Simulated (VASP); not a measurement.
# ScPt (P4mm) in VASP: further runs

ScPt is run at these levels: PBEsol; tasks: single point.

Program: VASP 6.6.1. These are calculated values, not measurements. Logs are shortened: lines on timing, memory, paths and dates and some standing lists are left out, and cuts for length are marked.

**1. The cell of the first run**

It takes space group P4mm (No. 99, tetragonal). Conventional cell: a = 3.270 Å, b = 3.270 Å, c = 3.270 Å, α = 90.00°, β = 90.00°, γ = 90.00°. Sc (site symmetry 4mm) has 8 Pt at 2.79 to 2.88 Å and 6 Sc at 3.27 Å within 3.7 Å. Pt (site symmetry 4mm) has 8 Sc at 2.79 to 2.88 Å and 6 Pt at 3.27 Å within 3.7 Å.

**2. Single point, PBEsol (all Sc atoms moved +0.075 Å, as atom 1 along Cartesian [0 0 1])**

File INCAR:

```
SYSTEM = ScPt
PREC = Accurate ; ENCUT = 520
EDIFF = 1E-6 ; ISMEAR = 0
SIGMA = 0.15 ; LREAL = .False.
LASPH = .True. ; NELM = 100
ALGO = Fast ; ISIF = 2
LWAVE = .False. ; LCHARG = .True.
GGA = PS ; LELF = .True.
LVHAR = .True. ; NBANDS = 18
```

File KPOINTS:

```
regular mesh
0
Gamma
  14 14 14
  0 0 0
```

File POSCAR:

```
ScPt
1.0
    3.2700000000      0.0000000000      0.0000000000
    0.0000000000      3.2700000000      0.0000000000
    0.0000000000      0.0000000000      3.2700000000
Sc Pt
1 1
Direct
    0.5000000000      0.5000000000      0.5229357798
    0.0000000000      0.0000000000      0.0000000000
```

Potentials or basis: VASP PAW PBE potentials, release 64 (Sc_sv, Pt).

Run with:

```
> cat potpaw_PBE.64/Sc_sv/POTCAR potpaw_PBE.64/Pt/POTCAR > POTCAR
> mpirun -np 1 vasp_std > vasp.out
```

OUTCAR:

```text
SYSTEM = ScPt
   PREC = Accurate
   ENCUT = 520
   EDIFF = 1E-6
   ISMEAR = 0
   LREAL = .False.
   LASPH = .True.
   NELM = 100
   ISIF = 2
   GGA = PS

 ion  position               nearest neighbor table
   1  0.500  0.500  0.523-   2 2.79   2 2.79   2 2.79   2 2.79   2 2.88   2 2.88   2 2.88   2 2.88

   2  0.000  0.000  0.000-   1 2.79   1 2.79   1 2.79   1 2.79   1 2.88   1 2.88   1 2.88   1 2.88

  LATTYP: Found a simple cubic cell.
 ALAT       =     3.2700000000

  Lattice vectors:

 A1 = (   3.2700000000,   0.0000000000,   0.0000000000)
 A2 = (   0.0000000000,   3.2700000000,   0.0000000000)
 A3 = (   0.0000000000,   0.0000000000,   3.2700000000)

Analysis of symmetry for initial positions (statically):
=====================================================================
 Subroutine PRICEL returns:
 Original cell was already a primitive cell.

 Routine SETGRP: Setting up the symmetry group for a
 simple cubic supercell.

 Subroutine GETGRP returns: Found  8 space group operations
 (whereof  8 operations were pure point group operations)
 out of a pool of 48 trial point group operations.

The static configuration has the point symmetry C_4v.

Analysis of symmetry for dynamics (positions and initial velocities):
=====================================================================
 Subroutine PRICEL returns:
 Original cell was already a primitive cell.

 Routine SETGRP: Setting up the symmetry group for a
 simple cubic supercell.

 Subroutine GETGRP returns: Found  8 space group operations
 (whereof  8 operations were pure point group operations)
 out of a pool of 48 trial point group operations.

The dynamic configuration has the point symmetry C_4v.

 Subroutine INISYM returns: Found  8 space group operations
 (whereof  8 operations are pure point group operations),
 and found     1 'primitive' translations

----------------------------------------------------------------------------------------

                                     Primitive cell

  volume of cell :      34.9658

  direct lattice vectors                    reciprocal lattice vectors
     3.270000000  0.000000000  0.000000000     0.305810398  0.000000000  0.000000000
     0.000000000  3.270000000  0.000000000     0.000000000  0.305810398  0.000000000
     0.000000000  0.000000000  3.270000000     0.000000000  0.000000000  0.305810398

  length of vectors
     3.270000000  3.270000000  3.270000000     0.305810398  0.305810398  0.305810398

  position of ions in fractional coordinates (direct lattice)
[... 72 lines left out ...]
   ICHARG =      2    charge: 1-file 2-atom 10-const
   ISPIN  =      1    spin polarized calculation?
   LNONCOLLINEAR =      F non collinear calculations
   LSORBIT =      F    spin-orbit coupling
   LASPH  =      T    aspherical Exc in radial PAW
   ENCUT  =  520.0 eV  38.22 Ry    6.18 a.u.   6.08  6.08  6.08*2*pi/ulx,y,z
   NELM   =    100;   NELMIN=  2; NELMDL= -5     # of ELM steps
   EDIFF  = 0.1E-05   stopping-criterion for ELM
   LREAL  =      F    real-space projection
[... 7 lines left out ...]
   TEBEG  =    0.0;   TEEND  =   0.0 temperature during run
   PSTRESS=    0.0 pullay stress
   NELECT =      21.0000    total number of electrons
   NUPDOWN=      -1.0000    fix difference up-down
   EMIN   =  10.00;   EMAX   =-10.00  energy-range for DOS
   EFERMI =   0.00;   METHOD = LEGACY
   ISMEAR =     0;   SIGMA  =   0.15  broadening in eV -4-tet -1-fermi 0-gaus
   EFERMI_NEDOS =   21; number of points for ismear=-14 and -15
   IALGO  =     68    algorithm
   IMIX   =      4    mixing-type and parameters
     AMIX     =   0.40;   BMIX     =  1.00
     AMIX_MAG =   1.60;   BMIX_MAG =  1.00
  volume/ion in A,a.u.               =      17.48       117.98
  Fermi-wavevector in a.u.,A,eV,Ry     =   1.381233  2.610151 25.957245  1.907804
  Thomas-Fermi vector in A             =   2.506036
   LORBIT       =      0    0 simple, 1 ext, 2 COOP (PROOUT), +10 PAW based schemes
   GGA     = PS    functional components
   LHFCALC =     F    Hartree Fock is set to
   AEXX    =    0.0000 exact exchange contribution
   IVDW    =     0    specifies the selected vdW correction
   LEPSILON=     F    determine dielectric tensor
   LRPA    =     F    only Hartree local field effects (RPA)
 non-spin polarized calculation
 RMM-DIIS sequential band-by-band and
 Gauss-broadening in eV      SIGMA  =   0.15
  energy-cutoff  :      520.00
  volume of cell :       34.97
 maximum number of plane-waves:       968
   NGX = 13   NGY = 13   NGZ = 13

 number of electron      20.9999993 magnetization

 Free energy of the ion-electron system (eV)
  ---------------------------------------------------
  ext. energy  EPLUGINS =         0.00000000
  ---------------------------------------------------
  free energy    TOTEN  =       -15.97027535 eV

  energy without entropy =      -15.95804680  energy(sigma->0) =      -15.96416108

 E-fermi :   7.8702     XC(G=0): -12.1114

 val. band max:        7.8346781322   @ k =   0.5000   0.4286   0.0714
 cond. band min:       7.8957691902   @ k =   0.0000   0.0000   0.4286
 fundamental gap:      0.0610910580
 Fermi energy:         7.8701823333

 k-point     1 :       0.0000    0.0000    0.0000
  band No.  band energies     occupation
      1     -41.6895      2.00000
      2     -20.3120      2.00000
      3     -20.3101      2.00000
      4     -20.3101      2.00000
      5      -0.2445      2.00000
      6       2.6545      2.00000
[... 481 lines left out ...]
      5       1.1749      2.00000
      6       3.1659      2.00000
[... 10 lines left out ...]
     17      17.9839      0.00000
     18      18.6601      0.00000

 [... further k-points ...]

------------------------ aborting loop because EDIFF is reached ----------------------------------------

  FORCE on cell =-STRESS in cart. coord.  units (eV):
  Direction    XX          YY          ZZ          XY          YZ          ZX
  --------------------------------------------------------------------------------------
  -------------------------------------------------------------------------------------
  Total       -0.2093794     -0.2093794     -0.2269239      0.0000000     -0.0000000      0.0000000
  in kB       -9.5940365     -9.5940365    -10.3979450      0.0000000     -0.0000000      0.0000000
  external PRESSURE =      -9.8620060 kB  Pullay stress =       0.0000000 kB

 VOLUME and BASIS-vectors are now :
 -----------------------------------------------------------------------------
  energy-cutoff  :      520.00
  volume of cell :       34.97
      direct lattice vectors                 reciprocal lattice vectors
     3.270000000  0.000000000  0.000000000     0.305810398  0.000000000  0.000000000
     0.000000000  3.270000000  0.000000000     0.000000000  0.305810398  0.000000000
     0.000000000  0.000000000  3.270000000     0.000000000  0.000000000  0.305810398

 POSITION                                       TOTAL-FORCE (eV/Angst)
 -----------------------------------------------------------------------------------
      1.63500      1.63500      1.71000        -0.000000      0.000000     -0.271473
      0.00000      0.00000      0.00000         0.000000     -0.000000      0.271473
 -----------------------------------------------------------------------------------
    total drift:                                0.000000      0.000000      0.001380

  FREE ENERGIE OF THE ION-ELECTRON SYSTEM (eV)
  ---------------------------------------------------
  free  energy   TOTEN  =       -15.9702753538 eV

  energy  without entropy=      -15.9580468042  energy(sigma->0) =      -15.96416108
```

stdout:

```text
POSCAR found type information on POSCAR ScPt
 POSCAR found :  2 types and       2 ions
 scaLAPACK will be used
 -----------------------------------------------------------------------------
|                                                                             |
|                                                                             |
|     You enforced a specific xc type in the INCAR file but a different       |
|     I HOPE YOU KNOW WHAT YOU ARE DOING!                                     |
|                                                                             |
 -----------------------------------------------------------------------------

 LDA part: xc-table for (Slater+PW92), standard interpolation
 POSCAR, INCAR and KPOINTS ok, starting setup
 FFT: planning ... GRIDC
 FFT: planning ... GRID_SOFT
 FFT: planning ... GRID
 WAVECAR not read
 entering main loop
```

Wall time 82 s (1 thread of Intel Xeon Platinum 8488C (Sapphire Rapids), shared host); peak memory 0.29 GiB.

What came out:

```
Free energy            : -15.9703 eV
Pressure               : -1.0 GPa
Largest force          : 0.271 eV/Å
Band gap on the k mesh : zero (an odd number of electrons rules out a gap without spin polarisation)
```

Forces on the atoms (eV/Å):
```
Sc   0.000  0.000 -0.271
Pt   0.000  0.000  0.271
```

Caveat: the cell differs from its parent crystal (all Sc atoms moved +0.075 Å, as atom 1 along Cartesian [0 0 1]); the PAW data sets were made with another functional, which shifts forces and pressure a little; spin-orbit coupling is left out, which moves the levels of the heavy elements.

**3. Single point, PBEsol (all Sc atoms moved +0.113 Å, as atom 1 along Cartesian [0 0 1])**

File INCAR:

```
ALGO = Fast
EDIFF = 1E-6
ENCUT = 520
GGA = PS
ISIF = 2
ISMEAR = 0
LASPH = T
LCHARG = F
LREAL = F
LWAVE = F
NBANDS = 18
NELM = 100
PREC = Accurate
SIGMA = 0.15
```

File KPOINTS:

```
k-points
0
Gamma
  14 14 14
```

POSCAR: that of step 2 with these lines changed.

```diff
@@ -8,3 +8,3 @@
 Direct
-    0.5000000000      0.5000000000      0.5229357798
+    0.5000000000      0.5000000000      0.5344036697
     0.0000000000      0.0000000000      0.0000000000
```

Potentials or basis: VASP PAW PBE potentials, release 64 (Sc_sv, Pt).

Run with:

```
> cat potpaw_PBE.64/Sc_sv/POTCAR potpaw_PBE.64/Pt/POTCAR > POTCAR
> mpirun -np 1 vasp_std > vasp.out
```

It took 69 s on 1 thread of Intel Xeon Platinum 8488C (Sapphire Rapids), shared host; peak memory 0.29 GiB.

Results (log left out):

* Free energy: -15.9575 eV
* Pressure: -0.7 GPa
* Largest force: 0.410 eV/Å
* Band gap on the k mesh: zero (an odd number of electrons rules out a gap without spin polarisation)

Forces on the atoms (eV/Å):
```
Sc   0.000  0.000 -0.410
Pt   0.000  0.000  0.410
```

Stress tensor (GPa, compression positive):
```
-0.62  0.00  0.00
 0.00 -0.62  0.00
 0.00  0.00 -0.81
```

Levels at points of the mesh, in eV from the Fermi level:
```
           k point  band 7  band 8  band 9  band 10  band 11  band 12  band 13  band 14
(0.00, 0.00, 0.00)   -5.19   -2.84   -2.80    -2.80     1.41     1.53     3.49     3.49
(0.50, 0.00, 0.00)   -3.35   -3.24   -3.23    -2.44    -0.89    -0.01     1.27     1.29
(0.00, 0.00, 0.50)   -3.34   -3.20   -3.20    -2.44    -0.89    -0.04     1.23     1.23
(0.50, 0.50, 0.00)   -3.84   -3.84   -1.58    -0.82     0.30     0.30     1.97     3.50
(0.00, 0.50, 0.50)   -3.87   -3.87   -1.57    -0.79     0.27     0.31     2.06     3.58
(0.50, 0.50, 0.50)   -4.30   -1.52   -1.51    -1.39    -1.37    -1.37     3.08     3.75
```

Caveat: the cell differs from its parent crystal (all Sc atoms moved +0.113 Å, as atom 1 along Cartesian [0 0 1]); the PAW data sets were made with another functional, which shifts forces and pressure a little; spin-orbit coupling is left out, which moves the levels of the heavy elements.

**4. Single point, PBEsol (all Sc atoms moved +0.037 Å, as atom 1 along Cartesian [0 0 1])**

File INCAR:

```
PREC = Accurate
ENCUT = 520
EDIFF = 1E-6
ISMEAR = 0
SIGMA = 0.15
LREAL = F
LASPH = T
NELM = 100
ALGO = Fast
ISIF = 2
LWAVE = F
LCHARG = F
GGA = PS
NBANDS = 18
```

File KPOINTS:

```
regular mesh
0
Gamma
  14 14 14
```

POSCAR: that of step 3 with these lines changed.

```diff
@@ -8,3 +8,3 @@
 Direct
-    0.5000000000      0.5000000000      0.5344036697
+    0.5000000000      0.5000000000      0.5114678899
     0.0000000000      0.0000000000      0.0000000000
```

Run with:

```
> cat potpaw_PBE.64/Sc_sv/POTCAR potpaw_PBE.64/Pt/POTCAR > POTCAR
> mpirun -np 1 vasp_std > vasp.out
```

It took 78 s on 1 thread of Intel Xeon Platinum 8488C (Sapphire Rapids), shared host; peak memory 0.29 GiB.

The run converged. Its results:

| Quantity | Value |
| --- | --- |
| Free energy | -15.9779 eV |
| Pressure | -1.2 GPa |
| Largest force | 0.136 eV/Å |
| Band gap on the k mesh | zero (an odd number of electrons rules out a gap without spin polarisation) |

Forces on the atoms (eV/Å):
```
Sc   0.000  0.000 -0.136
Pt   0.000  0.000  0.136
```

Levels at points of the mesh, in eV from the Fermi level:
```csv
k point,band 6,band 7,band 8,band 9,band 10,band 11,band 12,band 13,band 14,band 15
"(0.00, 0.00, 0.00)",-5.21,-5.20,-2.81,-2.80,-2.80,1.49,1.50,3.52,3.52,3.52
"(0.50, 0.00, 0.00)",-4.35,-3.34,-3.20,-3.20,-2.40,-0.88,-0.08,1.23,1.24,2.76
"(0.00, 0.00, 0.50)",-4.35,-3.34,-3.20,-3.20,-2.40,-0.88,-0.08,1.23,1.23,2.76
"(0.50, 0.50, 0.00)",-5.29,-3.85,-3.85,-1.56,-0.78,0.30,0.30,2.00,3.57,3.57
"(0.00, 0.50, 0.50)",-5.29,-3.86,-3.86,-1.56,-0.78,0.29,0.30,2.01,3.58,3.58
"(0.50, 0.50, 0.50)",-4.30,-4.30,-1.50,-1.50,-1.38,-1.38,-1.38,3.08,3.75,3.75
```

Caveat: the cell differs from its parent crystal (all Sc atoms moved +0.037 Å, as atom 1 along Cartesian [0 0 1]); the PAW data sets were made with another functional, which shifts forces and pressure a little; spin-orbit coupling is left out, which moves the levels of the heavy elements.

**5. The runs side by side**

```tsv
cell	gap on the mesh (eV)	pressure (GPa)	largest force (eV/Å)
as given, atomic positions A	none	-1.0	0.27
as given, atomic positions B	none	-0.7	0.41
as given, atomic positions C	none	-1.2	0.14
```

Alike in all rows: task single point; level PBEsol; potentials or basis VASP PAW PBE potentials, release 64 (Sc_sv, Pt); no spin polarisation; k mesh 14 × 14 × 14; cutoff (eV) 520; smearing gaussian 0.15 eV.

Caveats: the PAW data sets were made with another functional, which shifts forces and pressure a little; spin-orbit coupling is left out, which moves the levels of the heavy elements.

Absolute energies hang on the potentials; compare differences alone.
